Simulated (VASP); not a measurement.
## Ti2FeNiSb2 (strained database structure), PBE single-point calculation: the unnamed code's output and VASP's

```cif
data_structure
_symmetry_space_group_name_H-M 'P 1'
_symmetry_Int_Tables_number 1
_cell_length_a 6.7318
_cell_length_b 6.7318
_cell_length_c 6.7318
_cell_angle_alpha 33.906
_cell_angle_beta 33.906
_cell_angle_gamma 33.906
_cell_volume 84.61
loop_
_atom_site_label
_atom_site_type_symbol
_atom_site_fract_x
_atom_site_fract_y
_atom_site_fract_z
_atom_site_occupancy
Ti1 Ti 0.62721 0.62721 0.62721 1
Ti2 Ti 0.12250 0.12250 0.12250 1
Fe1 Fe 0.00188 0.00188 0.00188 1
Ni1 Ni 0.49939 0.49939 0.49939 1
Sb1 Sb 0.87594 0.87594 0.87594 1
Sb2 Sb 0.37308 0.37308 0.37308 1
```

The unnamed code printed

```
SCF 1 converged in 9 iterations: F = -28289.798699 eV  dr2 = 1.02e-8
  greatest PAW one-centre occupation: 1.001 electrons in one spin orbital (limit 2), on the Fe atom at site 2 (counted from 0), in its partial waves of l = 1
NSCF: frozen V_eff on 10 k-points
SCF converged after 9 iterations
Free energy (F): -28289.798699 eV
Harris-Foulkes:  -28289.798699 eV  (|F-HF|=5.35e-9)
Internal energy: -28289.798699 eV  (E = F + TS)
E sigma→0 (E₀):  -28289.798699 eV
Fermi energy:    18.815793 eV
--- Per-component energies (eV) ---
  E_band       = -788.376870
  E_kinetic    = 1644.089386
  E_local      = -10438.373637  (includes V_loc(G=0)·N_el)
  E_nonlocal   = 1597.453549
  E_hartree    = 4650.854961
  E_xc         = -692.519175
  E_vxc        = -722.375589  (∫ρ·V_xc dr)
  E_paw        = -14251.425349  (= ΣΔE_a)
  E_vpaw       = -2170.884096  (= ΣTr[D̂ρ^β])
  E_aug_tail   = 0.001662  (compensation charges beyond the density's cutoff)
  E_ewald      = -10799.880095
  E_smearing   = -0.000000  (= −TS)
  E_closure    = -0.000000  (closes the sum)
  Σ components = -28289.798699   (vs F -28289.798699, Δ=0.00e0)
--- Forces (eV/Å), atoms counted from 1 ---
  atom   1  Ti     0.00000000     0.00000000    -0.04950742
  atom   2  Ti    -0.00000000    -0.00000000     0.08252544
  atom   3  Fe    -0.00000000     0.00000000    -0.03981791
  atom   4  Ni     0.00000000     0.00000000     0.01361483
  atom   5  Sb     0.00000000     0.00000000    -0.00950381
  atom   6  Sb     0.00000000     0.00000000     0.00270021
  max |Σ_I F_I| component: 1.13e-5 eV/Å
--- Stress (GPa, compression-positive) ---
       44.014939       0.000000      -0.000000
        0.000000      44.014939       0.000000
       -0.000000       0.000000      44.098284
  P = ⅓ Tr σ = 44.0427 GPa (440.427 kbar)
--- Band table (eV; the first three rows and the last of 65) ---
  k-point 0: bands = ["-85.6069", "-67.6948", "-46.0326", "-46.0326", "-46.0145", "-38.2138", "-37.8445", "-33.8810", "-33.8332", "-33.8332", "-14.6226", "-14.6226", "-14.4813", "-14.3016", "-14.1753", "-14.1753", "-10.5091", "-10.5091", "-10.4827", "-10.4796", "-10.4796", "-10.2289", "-10.2123", "-10.2123", "-10.1898", "-10.1898", "5.7645", "8.0447", "11.6819", "14.0246", "14.0246", "14.7161", "14.7498", "14.7498", "15.4905", "15.4905", "16.4281", "16.4281", "16.4976", "17.7899", "17.7899", "18.0018", "18.0018", "18.0149", "20.1889", "20.1889", "20.3183", "20.4431", "20.4431"]
  k-point 1: bands = ["-85.6069", "-67.6948", "-46.0328", "-46.0326", "-46.0144", "-38.2133", "-37.8449", "-33.8814", "-33.8333", "-33.8321", "-14.6264", "-14.6235", "-14.4804", "-14.3023", "-14.1790", "-14.1759", "-10.5090", "-10.5073", "-10.4817", "-10.4791", "-10.4788", "-10.2282", "-10.2136", "-10.2117", "-10.1905", "-10.1887", "5.9679", "8.0783", "11.9051", "13.8620", "14.0622", "14.4328", "14.7254", "14.7806", "15.4668", "15.5039", "16.3083", "16.5207", "16.6383", "17.3455", "17.5850", "17.7724", "17.9299", "17.9517", "19.9317", "20.0100", "20.2903", "20.4113", "20.5588"]
  k-point 2: bands = ["-85.6069", "-67.6947", "-46.0333", "-46.0327", "-46.0143", "-38.2123", "-37.8460", "-33.8821", "-33.8335", "-33.8296", "-14.6358", "-14.6255", "-14.4788", "-14.3034", "-14.1875", "-14.1772", "-10.5095", "-10.5030", "-10.4803", "-10.4779", "-10.4770", "-10.2268", "-10.2153", "-10.2102", "-10.1920", "-10.1863", "6.5351", "8.1731", "12.4811", "13.3540", "13.7334", "14.1598", "14.6253", "14.8458", "15.4579", "15.5367", "15.9871", "16.4605", "16.6734", "17.0903", "17.3204", "17.3228", "17.7235", "17.7893", "19.6772", "19.8303", "20.1613", "20.4112", "20.6714"]
  k-point 64: bands = ["-85.6069", "-67.6948", "-46.0326", "-46.0326", "-46.0145", "-38.2138", "-37.8444", "-33.8810", "-33.8332", "-33.8332", "-14.6224", "-14.6224", "-14.4780", "-14.3051", "-14.1756", "-14.1756", "-10.5088", "-10.5088", "-10.4832", "-10.4784", "-10.4784", "-10.2293", "-10.2133", "-10.2133", "-10.1902", "-10.1902", "6.4959", "6.7860", "13.6547", "13.9492", "14.1411", "14.1411", "14.4873", "14.4873", "15.7558", "15.7558", "16.0782", "16.4763", "16.4763", "16.8965", "17.4774", "17.4774", "18.0718", "18.0718", "19.9998", "19.9998", "20.2645", "20.2645", "20.5757"]
```

Datasets and cutoffs are each program's own. VASP's cell holds 52 valence electrons and the unnamed code's 88. The unnamed code's stress includes a Pulay correction; VASP's doesn't.

Question: What does VASP give for the same cell and level of theory?

Answer: gap between bands v and c 1.11 eV; least direct gap 1.17 eV; pressure 43.8 GPa; largest force 0.10 eV/Å.

From OUTCAR

```
k-points           NKPTS =     65   k-points in BZ     NKDIM =     65   number of bands    NBANDS=     35

   NELECT =      52.0000    total number of electrons

   dimension x,y,z NGX =    50 NGY =   50 NGZ =   50
   dimension x,y,z NGXF=   100 NGYF=  100 NGZF=  100

  energy-cutoff  :      520.00
  volume of cell :       84.61
      direct lattice vectors                 reciprocal lattice vectors
     1.962946810  1.133307869  6.338788101     0.254719077  0.147062128  0.052586287
    -1.962946810  1.133307869  6.338788101    -0.254719077  0.147062128  0.052586287
     0.000000000 -2.266615738  6.338788101     0.000000000 -0.294124256  0.052586287

 k-points in reciprocal lattice and weights: KPOINTS created by Atomic Simulation Env
   0.00000000  0.00000000  0.00000000       0.002
   0.12500000  0.00000000 -0.00000000       0.012
   0.25000000  0.00000000 -0.00000000       0.012
   0.37500000 -0.00000000 -0.00000000       0.012
   0.50000000  0.00000000 -0.00000000       0.006
   0.12500000  0.12500000 -0.00000000       0.012
   0.25000000  0.12500000 -0.00000000       0.023
   0.37500000  0.12500000 -0.00000000       0.023
   ...

 E-fermi :  11.9158

 k-point     1 :       0.0000    0.0000    0.0000
  band No.  band energies     occupation
      1     -45.1113      2.00000
      2     -44.7455      2.00000
      3     -21.4998      2.00000
      4     -21.4998      2.00000
      5     -21.3644      2.00000
      6     -21.1899      2.00000
      7     -21.0468      2.00000
      8     -21.0468      2.00000
      9      -1.0677      2.00000
     10       1.2218      2.00000
     11       4.8236      2.00000
     12       7.1700      2.00000
     13       7.1700      2.00000
     14       7.8547      2.00000
     15       7.8887      2.00000
     16       7.8887      2.00000
     17       8.6249      2.00000
     18       8.6249      2.00000
     19       9.5657      2.00000
     20       9.5657      2.00000
     21       9.6331      2.00000
     22      10.9306      2.00000
     23      10.9306      2.00000
     24      11.1379      2.00000
     25      11.1379      2.00000
     26      11.1567      2.00000
     27      13.3175      0.00000
     28      13.3175      0.00000
     29      13.4503      0.00000
     30      13.5708      0.00000
     31      13.5708      0.00000
     32      14.9570      0.00000
     33      14.9903      0.00000
     34      14.9903      0.00000
     35      15.7764      0.00000

 k-point     2 :       0.1250    0.0000   -0.0000
  band No.  band energies     occupation
      1     -45.1109      2.00000
      2     -44.7451      2.00000
      3     -21.5050      2.00000
      4     -21.5008      2.00000
      5     -21.3626      2.00000
      6     -21.1888      2.00000
      7     -21.0520      2.00000
      8     -21.0475      2.00000
      9      -0.8641      2.00000
     10       1.2560      2.00000
     11       5.0471      2.00000
     12       7.0080      2.00000
     13       7.2076      2.00000
     14       7.5755      2.00000
     15       7.8659      2.00000
     16       7.9207      2.00000
     17       8.5962      2.00000
     18       8.6372      2.00000
     19       9.4457      2.00000
     20       9.6587      2.00000
     21       9.7742      2.00000
     22      10.4860      2.00000
     23      10.7254      2.00000
     24      10.9087      2.00000
     25      11.0703      2.00000
     26      11.0888      2.00000
     27      13.0619      0.00000
     28      13.1375      0.00000
     29      13.4211      0.00000
     30      13.5407      0.00000
     31      13.6868      0.00000
     32      14.7143      0.00000
     33      15.2000      0.00000
     34      15.2808      0.00000
     35      15.7211      0.00000

 ...

  Total       23.1053427     23.1053427     23.1715025      0.0000000      0.0000000      0.0000000
  in kB      437.5312497    437.5312497    438.7840762      0.0000000      0.0000000      0.0000000
  external PRESSURE =     437.9488586 kB  Pullay stress =       0.0000000 kB

 POSITION                                       TOTAL-FORCE (eV/Angst)
 -----------------------------------------------------------------------------------
      0.00000      0.00000     11.92718         0.000000     -0.000000     -0.053007
      0.00000      0.00000      2.32955         0.000000      0.000000      0.098547
      0.00000      0.00000      0.03573         0.000000     -0.000000     -0.051508
      0.00000      0.00000      9.49661         0.000000      0.000000      0.017988
      0.00000      0.00000     16.65728         0.000000      0.000000      0.005792
      0.00000      0.00000      7.09456         0.000000     -0.000000     -0.017813
 -----------------------------------------------------------------------------------
    total drift:                               -0.000000      0.000000      0.000384

  FREE ENERGIE OF THE ION-ELECTRON SYSTEM (eV)
  ---------------------------------------------------
  free  energy   TOTEN  =       -38.9790225090 eV

  energy  without entropy=      -38.9790225090  energy(sigma->0) =      -38.97902251
```

Timing: the PBE single point behind this (6 atoms in its input) took 10 min on one MPI rank of Intel Xeon Platinum 8488C. Command: `mpirun -np 1 vasp_std`. The host was shared with other jobs.
